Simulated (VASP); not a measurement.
# MoPdRu2 (P-6m2) in VASP: notebook

MoPdRu2 is run at these levels: PBEsol, LDA; tasks: single point.

All numbers are computed with VASP 6.6.1; they aren't measurements. Logs are shortened: lines on timing, memory, paths and dates and some standing lists are left out, and cuts for length are marked.

## 1. The cell of the first run

Symmetry: P-6m2, No. 187, hexagonal system. The conventional cell has a = 2.773 Å, b = 2.773 Å, c = 8.895 Å, α = 90.00°, β = 90.00°, γ = 120.00°. Within 3.7 Å of Pd (site symmetry -6m2) lie 6 Pd at 2.77 Å and 6 Ru at 2.80 Å. Within 3.5 Å of Ru (site symmetry 3m) lie 3 Mo at 2.68 Å and 6 Ru at 2.77 Å and 3 Pd at 2.80 Å. Within 3.5 Å of Mo (site symmetry -6m2) lie 6 Ru at 2.68 Å and 6 Mo at 2.77 Å.

## 2. Single point, PBEsol

INCAR

```
SYSTEM = MoPdRu2
ALGO     = Normal         ! electronic algorithm
EDIFF    = 1E-7           ! SCF threshold, eV
ENCUT    = 520            ! plane-wave cutoff, eV
GGA      = PS             ! functional
ISIF     = 2              ! what is computed and relaxed
ISMEAR   = -1             ! smearing method
LASPH    = .True.         ! aspherical terms in the spheres
LCHARG   = .False.        ! write CHGCAR
LREAL    = .False.        ! projectors in reciprocal space
LWAVE    = .False.        ! write WAVECAR
NBANDS   = 34             ! bands
NELM     = 100            ! most SCF steps
PREC     = Accurate       ! precision mode
SIGMA    = 0.05           ! smearing width, eV
```

KPOINTS

```
k-points
0
Gamma
  11 11 3
  0 0 0
```

POSCAR

```
MoPdRu2
1.0
    2.7734346065      0.0000000000      0.0000000000
   -1.3867173032      2.4018648249      0.0000000000
    0.0000000000      0.0000000000      8.8946600000
Pd Ru Mo
1 2 1
Direct
    0.0000000000      0.0000000000      0.5000000000
    0.6666666667      0.3333333333      0.7578490000
    0.6666666667      0.3333333333      0.2421510000
    0.0000000000      0.0000000000      0.0000000000
```

Potentials or basis: VASP PAW PBE potentials, release 64 (Pd, Ru_pv, Mo_sv).

The run is started by

```bash
$ cat potpaw_PBE.64/Pd/POTCAR potpaw_PBE.64/Ru_pv/POTCAR potpaw_PBE.64/Mo_sv/POTCAR > POTCAR
$ mpirun -np 1 vasp_std > vasp.out
```

OUTCAR:

```text
SYSTEM = MoPdRu2
   EDIFF = 1E-7
   ENCUT = 520
   GGA = PS
   ISIF = 2
   ISMEAR = -1
   LASPH = .True.
   LREAL = .False.
   NELM = 100
   PREC = Accurate

 ion  position               nearest neighbor table
   1  0.000  0.000  0.500-   2 2.80   3 2.80   2 2.80   3 2.80   2 2.80   3 2.80
   2  0.667  0.333  0.758-   4 2.68   4 2.68   4 2.68   1 2.80   1 2.80   1 2.80
   3  0.667  0.333  0.242-   4 2.68   4 2.68   4 2.68   1 2.80   1 2.80   1 2.80
   4  0.000  0.000  0.000-   2 2.68   3 2.68   2 2.68   3 2.68   2 2.68   3 2.68

  LATTYP: Found a hexagonal cell.
 ALAT       =     2.7734346065
 C/A-ratio  =     3.2070920220

  Lattice vectors:

 A1 = (   2.7734346065,   0.0000000000,   0.0000000000)
 A2 = (  -1.3867173032,   2.4018648249,   0.0000000000)
 A3 = (   0.0000000000,   0.0000000000,   8.8946600000)

Analysis of symmetry for initial positions (statically):
=====================================================================
 Subroutine PRICEL returns:
 Original cell was already a primitive cell.

 Routine SETGRP: Setting up the symmetry group for a
 hexagonal supercell.

 Subroutine GETGRP returns: Found 12 space group operations
 (whereof 12 operations were pure point group operations)
 out of a pool of 24 trial point group operations.

The static configuration has the point symmetry D_3h.

Analysis of symmetry for dynamics (positions and initial velocities):
=====================================================================
 Subroutine PRICEL returns:
 Original cell was already a primitive cell.

 Routine SETGRP: Setting up the symmetry group for a
 hexagonal supercell.

 Subroutine GETGRP returns: Found 12 space group operations
 (whereof 12 operations were pure point group operations)
 out of a pool of 24 trial point group operations.

The dynamic configuration has the point symmetry D_3h.

 Subroutine INISYM returns: Found 12 space group operations
 (whereof 12 operations are pure point group operations),
 and found     1 'primitive' translations

----------------------------------------------------------------------------------------

                                     Primitive cell

  volume of cell :      59.2510

  direct lattice vectors                    reciprocal lattice vectors
     2.773434606  0.000000000  0.000000000     0.360563756  0.208171582  0.000000000
    -1.386717303  2.401864825  0.000000000     0.000000000  0.416343164  0.000000000
     0.000000000  0.000000000  8.894660000     0.000000000  0.000000000  0.112427007

  length of vectors
[... 86 lines left out ...]
   EDIFF  = 0.1E-06   stopping-criterion for ELM
   LREAL  =      F    real-space projection
   EDIFFG = 0.1E-05   stopping-criterion for IOM
   NSW    =      0    number of steps for IOM
   IBRION =     -1    ionic relax: 0-MD 1-quasi-New 2-CG
   NFREE  =      0    steps in history (QN), initial steepest desc. (CG)
   ISIF   =      2    stress and relaxation
   ISYM   =      2    0-nonsym 1-usesym 2-fastsym
   POTIM  = 0.5000    time-step for ionic-motion
   TEBEG  =    0.0;   TEEND  =   0.0 temperature during run
   PSTRESS=    0.0 pullay stress
   NELECT =      52.0000    total number of electrons
   NUPDOWN=      -1.0000    fix difference up-down
   EMIN   =  10.00;   EMAX   =-10.00  energy-range for DOS
   EFERMI =   0.00;   METHOD = LEGACY
   ISMEAR =    -1;   SIGMA  =   0.05  broadening in eV -4-tet -1-fermi 0-gaus
   EFERMI_NEDOS =   21; number of points for ismear=-14 and -15
   IALGO  =     38    algorithm
   IMIX   =      4    mixing-type and parameters
     AMIX     =   0.40;   BMIX     =  1.00
     AMIX_MAG =   1.60;   BMIX_MAG =  1.00
  volume/ion in A,a.u.               =      14.81        99.96
  Fermi-wavevector in a.u.,A,eV,Ry     =   1.567391  2.961939 33.425628  2.456714
  Thomas-Fermi vector in A             =   2.669578
   LORBIT       =      0    0 simple, 1 ext, 2 COOP (PROOUT), +10 PAW based schemes
   GGA     = PS    functional components
   LHFCALC =     F    Hartree Fock is set to
   AEXX    =    0.0000 exact exchange contribution
   IVDW    =     0    specifies the selected vdW correction
   LEPSILON=     F    determine dielectric tensor
   LRPA    =     F    only Hartree local field effects (RPA)
 non-spin polarized calculation
  energy-cutoff  :      520.00
  volume of cell :       59.25
 maximum number of plane-waves:      1607
 NGX is ok and might be reduce to    24
   NGX = 11   NGY = 11   NGZ = 33

 number of electron      52.0000004 magnetization

 Free energy of the ion-electron system (eV)
  ---------------------------------------------------
  ext. energy  EPLUGINS =         0.00000000
  ---------------------------------------------------
  free energy    TOTEN  =       -37.64356701 eV

  energy without entropy =      -37.59428641  energy(sigma->0) =      -37.61892671

 E-fermi :  11.1510     XC(G=0): -13.6551

 val. band max:       11.1487789651   @ k =   0.3636  -0.0000   0.3333
 cond. band min:      11.1616340002   @ k =   0.3636  -0.0000   0.3333
 fundamental gap:      0.0128550351
 Fermi energy:        11.1510402518

 k-point     1 :       0.0000    0.0000    0.0000
  band No.  band energies     occupation
      1     -49.4450      2.00000
      2     -31.2769      2.00000
      3     -31.2529      2.00000
      4     -31.0045      2.00000
      5     -31.0045      2.00000
      6     -31.0040      2.00000
[... 877 lines left out ...]
     33      14.6782      0.00000
     34      16.8439      0.00000

 [... further k-points ...]

------------------------ aborting loop because EDIFF is reached ----------------------------------------

  FORCE on cell =-STRESS in cart. coord.  units (eV):
  Direction    XX          YY          ZZ          XY          YZ          ZX
  --------------------------------------------------------------------------------------
  -------------------------------------------------------------------------------------
  Total       -3.9026361     -3.9026361     -4.6509799     -0.0000000      0.0000000      0.0000000
  in kB     -105.5292362   -105.5292362   -125.7648287     -0.0000000      0.0000000      0.0000000
  external PRESSURE =    -112.2744337 kB  Pullay stress =       0.0000000 kB

 VOLUME and BASIS-vectors are now :
 -----------------------------------------------------------------------------
  energy-cutoff  :      520.00
  volume of cell :       59.25
      direct lattice vectors                 reciprocal lattice vectors
     2.773434606  0.000000000  0.000000000     0.360563756  0.208171582  0.000000000
    -1.386717303  2.401864825  0.000000000     0.000000000  0.416343164  0.000000000
     0.000000000  0.000000000  8.894660000     0.000000000  0.000000000  0.112427007

 POSITION                                       TOTAL-FORCE (eV/Angst)
 -----------------------------------------------------------------------------------
      0.00000      0.00000      4.44733         0.000000      0.000000      0.000000
      1.38672      0.80062      6.74081        -0.000000      0.000000      0.065318
      1.38672      0.80062      2.15385        -0.000000      0.000000     -0.065318
      0.00000      0.00000      0.00000         0.000000      0.000000      0.000000
 -----------------------------------------------------------------------------------
    total drift:                               -0.000000      0.000000      0.000000

  FREE ENERGIE OF THE ION-ELECTRON SYSTEM (eV)
  ---------------------------------------------------
  free  energy   TOTEN  =       -37.6435670093 eV

  energy  without entropy=      -37.5942864083  energy(sigma->0) =      -37.61892671
```

OSZICAR:

```text
N       E                     dE             d eps       ncg     rms          rms(c)
DAV:   1     0.546980965611E+03    0.54698E+03   -0.29761E+04  2176   0.162E+03
DAV:   2    -0.240850709293E+02   -0.57107E+03   -0.55494E+03  2368   0.485E+02
DAV:   3    -0.405761260745E+02   -0.16491E+02   -0.15851E+02  2404   0.858E+01
DAV:   4    -0.408523831754E+02   -0.27626E+00   -0.27312E+00  2330   0.920E+00
DAV:   5    -0.408568590752E+02   -0.44759E-02   -0.44756E-02  2408   0.130E+00    0.253E+01
DAV:   6    -0.431698522544E+02   -0.23130E+01   -0.37859E+01  2404   0.403E+01    0.194E+01
DAV:   7    -0.388482859118E+02    0.43216E+01   -0.43069E+01  2328   0.263E+01    0.866E+00
DAV:   8    -0.389323536572E+02   -0.84068E-01   -0.11291E+01  2256   0.211E+01    0.101E+01
DAV:   9    -0.377080378917E+02    0.12243E+01   -0.71236E+00  2264   0.167E+01    0.226E+00
DAV:  10    -0.376469260579E+02    0.61112E-01   -0.24017E-01  2278   0.381E+00    0.760E-01
DAV:  11    -0.376447693137E+02    0.21567E-02   -0.11438E-02  2342   0.680E-01    0.536E-01
DAV:  12    -0.376436488419E+02    0.11205E-02   -0.32560E-03  2322   0.433E-01    0.105E-01
DAV:  13    -0.376435731859E+02    0.75656E-04   -0.37169E-04  2394   0.139E-01    0.326E-02
DAV:  14    -0.376435676737E+02    0.55122E-05   -0.39871E-05  2660   0.400E-02    0.125E-02
DAV:  15    -0.376435673307E+02    0.34300E-06   -0.45834E-06  2306   0.135E-02    0.418E-03
DAV:  16    -0.376435670446E+02    0.28606E-06   -0.46038E-07  1938   0.489E-03    0.151E-03
DAV:  17    -0.376435670093E+02    0.35372E-07   -0.61092E-08  1134   0.208E-03
   1 F= -.37643567E+02 E0= -.37618927E+02  d E =-.492806E-01
```

stdout:

```text
POSCAR found type information on POSCAR PdRuMo
 POSCAR found :  3 types and       4 ions
 scaLAPACK will be used
 -----------------------------------------------------------------------------
|                                                                             |
|                                                                             |
|     You enforced a specific xc type in the INCAR file but a different       |
|     I HOPE YOU KNOW WHAT YOU ARE DOING!                                     |
|                                                                             |
 -----------------------------------------------------------------------------

 LDA part: xc-table for (Slater+PW92), standard interpolation
 POSCAR, INCAR and KPOINTS ok, starting setup
 FFT: planning ... GRIDC
 FFT: planning ... GRID_SOFT
 FFT: planning ... GRID
 WAVECAR not read
 entering main loop
```

Wall time 66 s (1 thread of Intel Xeon Platinum 8488C (Sapphire Rapids), shared host); peak memory 0.23 GiB.

What came out:

```yaml
Free_energy: -37.6436 eV
Pressure: -11.2 GPa
Largest_force: 0.065 eV/Å
Band_gap_on_the_k_mesh: zero (band 26 reaches 12.60 eV, above the bottom of band 27 at 10.16 eV)
```

Forces on the atoms (eV/Å):
```
Pd   0.000  0.000  0.000
Ru   0.000  0.000  0.065
Ru   0.000  0.000 -0.065
Mo   0.000  0.000  0.000
```

Levels at points of the mesh, in eV from the Fermi level:
```tsv
k point	band 22	band 23	band 24	band 25	band 26	band 27	band 28	band 29	band 30	band 31
(0.00, 0.00, 0.00)	-1.80	-1.37	-1.37	-1.10	-0.99	-0.99	0.19	0.19	1.15	1.15
```

Caveat: the PAW data sets were made with another functional, which shifts forces and pressure a little.

## 3. Single point, LDA

INCAR

```
SYSTEM = MoPdRu2
  PREC = Accurate
  ENCUT = 520
  EDIFF = 1E-6
  ISMEAR = -1
  SIGMA = 0.05
  LREAL = .FALSE.
  LASPH = .TRUE.
  NELM = 60
  ALGO = Fast
  ISIF = 2
  LWAVE = .FALSE.
  LCHARG = .TRUE.
  GGA = CA
  LELF = .TRUE.
  LVHAR = .TRUE.
  NBANDS = 34
```

KPOINTS

```
Automatic mesh
0
G
  11 11 3
  0 0 0
```

POSCAR is that of step 2.

Potentials or basis: VASP PAW LDA potentials, release 64 (Pd, Ru_pv, Mo_sv).

The run is started by

```bash
$ cat potpaw_LDA.64/Pd/POTCAR potpaw_LDA.64/Ru_pv/POTCAR potpaw_LDA.64/Mo_sv/POTCAR > POTCAR
$ mpirun -np 1 vasp_std > vasp.out
```

It took 66 s on 1 thread of Intel Xeon Platinum 8488C (Sapphire Rapids), shared host; peak memory 0.2 GiB.

The run converged. Its results:

```
Free energy            : -39.4971 eV
Pressure               : -15.9 GPa
Largest force          : 0.085 eV/Å
Band gap on the k mesh : zero (band 26 reaches 12.60 eV, above the bottom of band 27 at 10.14 eV)
```

Forces in eV/Å, atoms in the order of the input:
```
Pd   0.000  0.000  0.000
Ru   0.000  0.000  0.085
Ru   0.000  0.000 -0.085
Mo   0.000  0.000  0.000
```

Stress tensor (GPa, compression positive):
```
-15.19   0.00   0.00
  0.00 -15.19   0.00
  0.00   0.00 -17.44
```

Levels at points of the mesh, in eV from the Fermi level:
| k point | band 22 | band 23 | band 24 | band 25 | band 26 | band 27 | band 28 | band 29 | band 30 | band 31 |
| --- | --- | --- | --- | --- | --- | --- | --- | --- | --- | --- |
| (0.00, 0.00, 0.00) | -1.81 | -1.38 | -1.38 | -1.10 | -1.00 | -1.00 | 0.19 | 0.19 | 1.15 | 1.15 |
